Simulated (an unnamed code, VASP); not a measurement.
## CaAl2Si6O16 (glassy CaAl2Si6O16) in two plane-wave programs

Aim: how closely do two programs agree when they are given the same cell, functional and k mesh? The cell is taken from a series of runs on this material, whose earlier steps may have relaxed, scaled, displaced or heated it; both programs get it as it stands.

Calculated with the unnamed code; plane waves, with VASP 6.6.1 beside it; PBE.

**1. The structure**

The cell holds 175 atoms: 14 Al, 7 Ca, 112 O and 42 Si. Cell: a = 13.220 Å, b = 13.220 Å, c = 13.220 Å, α = 90.0°, β = 90.0°, γ = 90.0°. As first built, before any earlier steps moved the atoms or strained the cell (in the runner's words): 175 atoms (14 Al, 7 Ca, 112 O, 42 Si) placed at random at 2.61 g/cm^3, melted at 4500 K for 20 ps at fixed volume with the Morse and Coulomb pair potential with partial charges (Pedone, Malavasi, Menziani, Cormack and Segre, J. Phys. Chem. B 110, 11780 (2006)). Quenched from 4500 K to 300 K at 20 K/ps and fixed volume, held 5 ps.

**2. VASP: single point, PBE**

With cell and atoms fixed, the geometry can't cause a difference; cores, projectors, grids and the points listed under the comparison can.

Lines of VASP's logs that name or quote its potential files are left out.

Input file INCAR:

```
SYSTEM = CaAl2Si6O16
PREC = Accurate
ENCUT = 520
EDIFF = 1E-06
NELM = 120
ISMEAR = 0
SIGMA = 0.05
LREAL = Auto
ALGO = Normal
GGA = PE
NBANDS = 598
LORBIT = 11
LWAVE = .FALSE.
LCHARG = .FALSE.
ISIF = 2
LASPH = .TRUE.
GGA_COMPAT = .FALSE.
EFERMI = MIDGAP
```

Input file POSCAR:

```
CaAl2Si6O16
1.0
   13.2196000000      0.0000000000      0.0000000000
    0.0000000000     13.2196000000      0.0000000000
    0.0000000000      0.0000000000     13.2196000000
Al Ca O Si
14 7 112 42
Direct
    0.1466200000      0.1302200000      0.7947200000
    0.9960100000      0.2876400000      0.1430200000
    0.8376200000      0.1381000000      0.1060100000
    0.5844000000      0.5856100000      0.6617900000
    0.8547700000      0.7745800000      0.0684200000
    0.2843300000      0.1937400000      0.9925000000
    0.3617800000      0.0506000000      0.8348600000
    0.1113300000      0.3714600000      0.0172100000
    0.2814400000      0.8497900000      0.4866900000
    0.8449700000      0.9543600000      0.9312200000
    0.9660300000      0.4757800000      0.4037900000
    0.0589800000      0.6944200000      0.1372100000
    0.1717000000      0.1451300000      0.3660100000
    0.9146100000      0.4039000000      0.6376700000
    0.2724900000      0.8456200000      0.9396800000
    0.7838800000      0.7826800000      0.5509300000
    0.3842400000      0.5783300000      0.4629400000
    0.8170700000      0.7351500000      0.2989000000
    0.1393000000      0.0218900000      0.5693400000
    0.4852200000      0.5933600000      0.0012200000
    0.3106100000      0.4155600000      0.8899600000
    0.4060600000      0.1882700000      0.5520000000
    0.9316200000      0.5096100000      0.9627700000
    0.3221100000      0.9378300000      0.7923900000
    0.5490500000      0.2165400000      0.2105900000
    0.7128000000      0.6259200000      0.6449500000
    0.8746200000      0.2646000000      0.1696700000
    0.6972300000      0.3547700000      0.8290800000
    0.6896800000      0.7058100000      0.4211900000
    0.0293500000      0.6284900000      0.8224000000
[... 139 atom lines left out ...]
    0.0470400000      0.9306300000      0.8095600000
    0.4792600000      0.2841200000      0.2824200000
    0.0152300000      0.7047200000      0.7307000000
    0.3864900000      0.6647200000      0.7814500000
    0.8326000000      0.5152500000      0.0368700000
    0.3848700000      0.1277900000      0.4402300000
```

Input file KPOINTS:

```
Automatic mesh
0
Gamma
1 1 1
0 0 0
```

The projector-augmented-wave data sets are Al, Ca_sv, O and Si (PBE family, release 64).

Launch:

```sh
$ export OMP_NUM_THREADS=3
$ mpirun -np 1 vasp_gam
```

Numbers of over 12 decimals in the logs are rounded to 6 here.

What it wrote:

```text
[banner, memory and clock lines left out]
running    1 mpi-ranks, on    1 nodes
[...]
Offloading initialized ...    1 GPUs detected
[...]
LDA part: xc-table for (Slater+PW92), standard interpolation
 POSCAR, INCAR and KPOINTS ok, starting setup
[...]
entering main loop
       N       E                     dE             d eps       ncg     rms          rms(c)
DAV:   1     0.953278414969E+04    0.95328E+04   -0.56369E+05  1196   0.158E+03
DAV:   2    -0.610720449070E+03   -0.10144E+05   -0.98033E+04  1466   0.402E+02
DAV:   3    -0.149790609527E+04   -0.88719E+03   -0.88140E+03  1408   0.130E+02
DAV:   4    -0.152159747078E+04   -0.23691E+02   -0.23581E+02  1448   0.217E+01
[...]
DAV:  19    -0.132263843812E+04    0.72151E-06   -0.10068E-05  1408   0.655E-03    0.758E-03
DAV:  20    -0.132263843913E+04   -0.10179E-05   -0.50828E-06  1224   0.548E-03    0.268E-03
DAV:  21    -0.132263843946E+04   -0.32151E-06   -0.18705E-06   912   0.302E-03
   1 F= -.13226384E+04 E0= -.13226384E+04  d E =0.000000E+00
```

Hardware: 1 × NVIDIA H100 80GB HBM3 (shared with other runs) with 1 MPI rank × 3 threads of AMD EPYC 7R13 (Zen 3), shared host.

From OUTCAR (step 2):

```text
  Total       86.0448108     75.9858966     97.0891563     19.5275787     25.2119369      0.3390885
  in kB       59.6733368     52.6973324     67.3327521     13.5426619     17.4848476      0.2351628
  external PRESSURE =      59.9011404 kB  Pullay stress =       0.0000000 kB

  FREE ENERGIE OF THE ION-ELECTRON SYSTEM (eV)
  ---------------------------------------------------
  free  energy   TOTEN  =     -1322.6384394564 eV

  energy  without entropy=    -1322.6384394564  energy(sigma->0) =    -1322.63843946

[... 3 further parts left out ...]
[key lines of the parts left out:]
E-fermi :   4.3054
```

The run ends at a pressure of 5.99 GPa, with forces up to 6.1 eV/Å.

**3. The unnamed code: single point, PBE**

The unnamed code runs on its default PAW (the set named soft_2) files.

The same cell, functional, mesh and smearing now go to the unnamed code, which takes its cutoff from its data sets.

Input file input.yaml:

```yaml
crystal:
  lattice:
    - [13.2196, 0.0, 0.0]
    - [0.0, 13.2196, 0.0]
    - [0.0, 0.0, 13.2196]
  atoms:
    - { symbol: Al, position: [0.14662, 0.13022, 0.79472] }
    - { symbol: Al, position: [0.99601, 0.28764, 0.14302] }
    - { symbol: Al, position: [0.83762, 0.1381, 0.10601] }
    - { symbol: Al, position: [0.5844, 0.58561, 0.66179] }
    - { symbol: Al, position: [0.85477, 0.77458, 0.06842] }
    - { symbol: Al, position: [0.28433, 0.19374, 0.9925] }
    - { symbol: Al, position: [0.36178, 0.0506, 0.83486] }
    - { symbol: Al, position: [0.11133, 0.37146, 0.01721] }
    - { symbol: Al, position: [0.28144, 0.84979, 0.48669] }
    - { symbol: Al, position: [0.84497, 0.95436, 0.93122] }
    - { symbol: Al, position: [0.96603, 0.47578, 0.40379] }
    - { symbol: Al, position: [0.05898, 0.69442, 0.13721] }
    - { symbol: Al, position: [0.1717, 0.14513, 0.36601] }
    - { symbol: Al, position: [0.91461, 0.4039, 0.63767] }
    - { symbol: Ca, position: [0.27249, 0.84562, 0.93968] }
    - { symbol: Ca, position: [0.78388, 0.78268, 0.55093] }
    - { symbol: Ca, position: [0.38424, 0.57833, 0.46294] }
    - { symbol: Ca, position: [0.81707, 0.73515, 0.2989] }
    - { symbol: Ca, position: [0.1393, 0.02189, 0.56934] }
    - { symbol: Ca, position: [0.48522, 0.59336, 0.00122] }
    - { symbol: Ca, position: [0.31061, 0.41556, 0.88996] }
    - { symbol: O, position: [0.40606, 0.18827, 0.552] }
    - { symbol: O, position: [0.93162, 0.50961, 0.96277] }
    - { symbol: O, position: [0.32211, 0.93783, 0.79239] }
    - { symbol: O, position: [0.54905, 0.21654, 0.21059] }
    - { symbol: O, position: [0.7128, 0.62592, 0.64495] }
    - { symbol: O, position: [0.87462, 0.2646, 0.16967] }
    - { symbol: O, position: [0.69723, 0.35477, 0.82908] }
    - { symbol: O, position: [0.68968, 0.70581, 0.42119] }
    - { symbol: O, position: [0.02935, 0.62849, 0.8224] }
[... 139 atom lines left out ...]
    - { symbol: Si, position: [0.04704, 0.93063, 0.80956] }
    - { symbol: Si, position: [0.47926, 0.28412, 0.28242] }
    - { symbol: Si, position: [0.01523, 0.70472, 0.7307] }
    - { symbol: Si, position: [0.38649, 0.66472, 0.78145] }
    - { symbol: Si, position: [0.8326, 0.51525, 0.03687] }
    - { symbol: Si, position: [0.38487, 0.12779, 0.44023] }
kpoints:
  mp_grid: { grid: [1, 1, 1] }
hamiltonian:
  xc: pbe
scf:
  occupations: { method: gaussian, width: 0.05 }
output:
  forces: true
```

Launch:

```sh
$ dft run input.yaml --threads 4 --pin off --max-ram 15872MiB --backend cpu --events-out ev --progress --plain --runs-dir out
```

What it wrote:

```text
Engine: dft, aarch64-unknown-linux-gnu
Pseudopotentials: kind: paw
Pseudopotential: Al, paw, valence charge 3, recommended cutoff 420 eV (normal), Al.paw
Pseudopotential: Ca, paw, valence charge 10, recommended cutoff 420 eV (normal), Ca.paw
Pseudopotential: O, paw, valence charge 6, recommended cutoff 420 eV (normal), O.paw
Pseudopotential: Si, paw, valence charge 4, recommended cutoff 420 eV (normal), Si.paw
Functional definition: PBE
  parameter kappa = 0.804
  parameter beta = 0.066725
  exchange = pbe_x(kappa = kappa, mu = beta*pi^2/3)
  correlation = pbe_c(beta = beta)
Crystal: 175 atoms, lattice volume = 2310.229 Å³
Basis set: ecut = 420 eV, 45025 PW (Γ), exchange–correlation on 180×180×180 points (8 copies of the dense FFT grid, shifted against one another)
Bands: 651, of which v1, the nominal top of the filled ones, is band 476 counted from 1 (475 counted from 0)
Symmetry: 1 space group operations
Space group: P1 (ITA 1), of the structure as read, at distance tolerance 1.3e-4 Å
k-points: 1
Non-local potential: Al, projectors of the file, l = 0: 2, l = 1: 2, l = 2: 1
Non-local potential: Ca, projectors of the file, l = 0: 3, l = 1: 2, l = 2: 2
Non-local potential: O, projectors of the file, l = 0: 2, l = 1: 2, l = 2: 1
Non-local potential: Si, projectors of the file, l = 0: 2, l = 1: 2, l = 2: 2
PAW form: soft (Blöchl's): semilocal exchange-correlation on the pseudo side does not see the compensation charge
PAW one-centre angular grid: Al, 110 points (default); XC on 64 Gauss nodes
PAW one-centre angular grid: Ca, 110 points (default); XC on 64 Gauss nodes
PAW one-centre angular grid: O, 110 points (default); XC on 64 Gauss nodes
PAW one-centre angular grid: Si, 110 points (default); XC on 64 Gauss nodes
Initial density: superposition of atomic densities (neutral atoms: chi_scale 0, normalization atom), corrected by the library's trained network
Initial wavefunctions: pseudopotential atomic-orbital guess
Functional: x = pbe(κ = 0.804, μ = 0.219515), c = pbe(β = 0.066725)
SCF iter   1: F=—  HF=-110694.028245 eV  |F-HF|=—  |Δ(HF+E_count)|=         —  Δρ=2.15e-3  dr2=1.39e-1  ethr=1.77e-3  ⟨swp⟩=7.0  Hψ=3379  notcnv=0  defer=146
preconditioner: auto → Resta (q_TF=auto, 2.354 Å⁻¹)  ε∞=3.2  [insulator: Δε(μ)=3.333 eV  Ē_g=15.917 eV  σ=0.050 eV  W_gap=1.00  n_scr=484 (ndim 8)  ℏωp=23.7 eV  f_vac=0.135  D(μ)=0.00/eV (n_scr^D=0)  ε∞_Penn≈3.2]
SCF iter   2: F=—  HF=-110694.034597 eV  |F-HF|=—  |Δ(HF+E_count)|=   6.35e-3  Δρ=1.11e-3  dr2=3.65e-2  ethr=1.46e-5  ⟨swp⟩=2.0  Hψ=1218  notcnv=0  defer=153
SCF iter   3: F=—  HF=-110694.038514 eV  |F-HF|=—  |Δ(HF+E_count)|=   3.92e-3  Δρ=5.05e-4  dr2=9.44e-3  ethr=3.84e-6  ⟨swp⟩=2.0  Hψ=827  notcnv=0  defer=54
automatic band count: iteration 3 solves 552 bands in place of 651: the levels show a gap, and the empty bands left out lie too high to hold charge; the band table lists the bands solved (type scf.n_extra_bands for more)
SCF iter   4: F=—  HF=-110694.037575 eV  |F-HF|=—  |Δ(HF+E_count)|=   9.39e-4  Δρ=1.62e-4  dr2=7.51e-4  ethr=9.92e-7  ⟨swp⟩=2.0  Hψ=835  notcnv=0  defer=54
SCF iter   5: F=—  HF=-110694.037660 eV  |F-HF|=—  |Δ(HF+E_count)|=   8.49e-5  Δρ=1.01e-4  dr2=2.03e-4  ethr=7.89e-8  ⟨swp⟩=2.0  Hψ=862  notcnv=0  defer=54
SCF iter   6: F=—  HF=-110694.037653 eV  |F-HF|=—  |Δ(HF+E_count)|=   6.76e-6  Δρ=2.97e-5  dr2=1.93e-5  ethr=2.14e-8  ⟨swp⟩=2.0  Hψ=942  notcnv=0  defer=54
SCF iter   7: F=—  HF=-110694.038251 eV  |F-HF|=—  |Δ(HF+E_count)|=   5.98e-4  Δρ=1.25e-5  dr2=3.24e-6  ethr=2.03e-9  ⟨swp⟩=2.0  Hψ=1025  notcnv=0  defer=69
SCF iter   8: F=—  HF=-110694.038253 eV  |F-HF|=—  |Δ(HF+E_count)|=   2.12e-6  Δρ=6.30e-6  dr2=8.16e-7  ethr=3.40e-10  ⟨swp⟩=2.0  Hψ=885  notcnv=0  defer=69
SCF iter   9: F=-110694.038253 eV  HF=-110694.038253 eV  |F-HF|=2.01e-8  |Δ(HF+E_count)|=   1.83e-7  Δρ=1.79e-6  dr2=7.14e-8  ethr=1.05e-11  ⟨swp⟩=3.0  Hψ=1949  notcnv=0
SCF 1 converged in 9 iterations: F = -110694.038253 eV  dr2 = 7.14e-8
  greatest PAW one-centre occupation: 0.995 electrons in one spin orbital (limit 2), on the Ca atom at site 19 (counted from 0), in its partial waves of l = 0
SCF converged after 9 iterations
Free energy (F): -110694.038253 eV
Harris-Foulkes:  -110694.038253 eV  (|F-HF|=2.01e-8)
Internal energy: -110694.038253 eV  (E = F + TS)
E sigma→0 (E₀):  -110694.038253 eV
Fermi energy:    5.952244 eV
--- Per-component energies (eV) ---
  E_band       = -4485.179372
  E_kinetic    = 24234.039187
  E_local      = -62755.805738  (includes V_loc(G=0)·N_el)
  E_nonlocal   = 6992.368089
  E_hartree    = 23024.303077
  E_xc         = -12208.199324
  E_vxc        = -14257.018940  (∫ρ·V_xc dr)
  E_paw        = -51915.832424  (= ΣΔE_a)
  E_vpaw       = -4747.659167  (= ΣTr[D̂ρ^β])
  E_aug_tail   = 0.287278  (compensation charges beyond the density's cutoff)
  E_ewald      = -38065.198399
[...]
atom  11  Al     0.12140768    -0.88062675    -0.31199798
  atom  12  Al    -1.61140600    -1.23786794    -0.43507220
  atom  13  Al     0.74585714     1.59373061     1.27518821
  atom  14  Al    -2.24377055     1.92766537     0.15665266
  atom  15  Ca     0.07024743    -0.40521366    -0.20451322
  atom  16  Ca     1.09207704    -0.81348100    -0.04042891
  atom  17  Ca    -0.80288826    -0.60190713     0.06154425
  atom  18  Ca     0.82718954    -0.31783890    -0.38509553
  atom  19  Ca    -0.85919268     0.69453227    -0.42321897
  atom  20  Ca     0.50742207    -0.21830593    -1.21498847
  atom  21  Ca    -0.33677991    -0.29824942     1.38945953
  atom  22  O      0.06610267    -1.17438424    -0.72714349
  atom  23  O     -2.11461296    -2.70040297    -0.13597040
  atom  24  O     -0.77379080    -1.70427336    -0.40191645
  atom  25  O      0.49239650    -0.07396828    -0.61632770
  atom  26  O     -1.01205021     0.76457080    -1.76674313
  atom  27  O     -3.10933839    -0.31800628     0.81668914
  atom  28  O     -1.08088024     1.53183833    -0.16693784
  atom  29  O      1.68944967     1.55645787    -0.20512004
  atom  30  O     -0.16861887    -1.49738347     1.49499108
  atom  31  O      0.80544770    -0.89897809    -0.17912462
  atom  32  O     -0.89277757     0.21113588     0.44969342
  atom  33  O      0.23514720    -0.02905231    -0.89809211
  atom  34  O     -0.02531776     0.31545699    -0.85257060
[...]
atom 168  Si     4.73974625     0.77971772    -1.48958983
  atom 169  Si    -0.13928414    -0.90950355    -0.02330719
  atom 170  Si    -1.37834572    -0.66369307     2.64986079
  atom 171  Si    -0.73223215    -0.61651814     0.98669931
  atom 172  Si     0.34653709    -0.79355140     0.20486104
  atom 173  Si     0.48200541    -0.18641394    -1.96684812
  atom 174  Si     2.37809873     4.15252470     0.22646691
  atom 175  Si     1.43217111     2.54922741     1.67449849
  max |Σ_I F_I| component: 7.42e-5 eV/Å
```

It took 44 s on 4 threads of Arm Neoverse V2, shared host; peak memory 3.7 GiB.

**4. Differences**

Known differences besides the potentials themselves: the cutoff is 420 eV in the unnamed code and 520 eV in VASP (PREC = Accurate, projectors in real space). Total energies have different zeros and are not compared.

The two programs side by side:

```tsv
quantity	unnamed code	VASP	difference
gap on the k mesh (eV)	3.196	3.192	+0.004
```

Forces on 10 of the 175 atoms, those with the largest forces and the largest differences (eV/Å; atoms numbered as in POSCAR):

```tsv
atom	unnamed code x, y, z	VASP x, y, z
O36	0.819, -3.811, 1.314	0.832, -3.884, 1.353
O100	-3.899, 2.863, 2.163	-3.945, 2.924, 2.211
O108	3.762, 0.086, -3.948	3.780, 0.112, -3.977
O113	0.351, -0.961, 1.129	0.326, -1.032, 1.216
O120	-1.270, 0.718, 0.248	-1.324, 0.791, 0.189
Si136	3.340, 1.401, -2.985	3.318, 1.351, -3.003
Si153	-3.398, 0.887, 4.981	-3.430, 0.850, 4.985
Si160	0.377, -0.772, 0.645	0.355, -0.684, 0.596
Si168	4.740, 0.780, -1.490	4.706, 0.756, -1.522
Si174	2.378, 4.153, 0.226	2.372, 4.120, 0.222
```

The forces differ by 28 meV/Å r.m.s., which is 2.1 % of the r.m.s. force of 1.312 eV/Å (both taken over all components). A gap on the mesh is an upper bound, since the band edges may lie between its points.

**5. Results**

```yaml
r_m_s_force_difference_single_point_pbe: 2.1 % of the r.m.s. force
```

In words: The r.m.s. force difference is 2.1 % of the r.m.s. force (single point, PBE), within the 3 % picked in this series as the mark of a large difference. How closely two codes agree says nothing of how well the functional describes the real material.

[Lines on the potential files, build, host, timing and source positions are cut from VASP's logs without a mark.]

[Logs are printed without paths, hosts, clocks, repeated set-up lines and the standing remarks that a program may print on its own settings, such as how far it seeks lower states.]

[Hosts, paths, dates, database ids (printed as entryN), source tags and the programs' standing remarks are cut or masked in the printed files.]

[VASP runs that did not converge can be left out without a line of their own.]
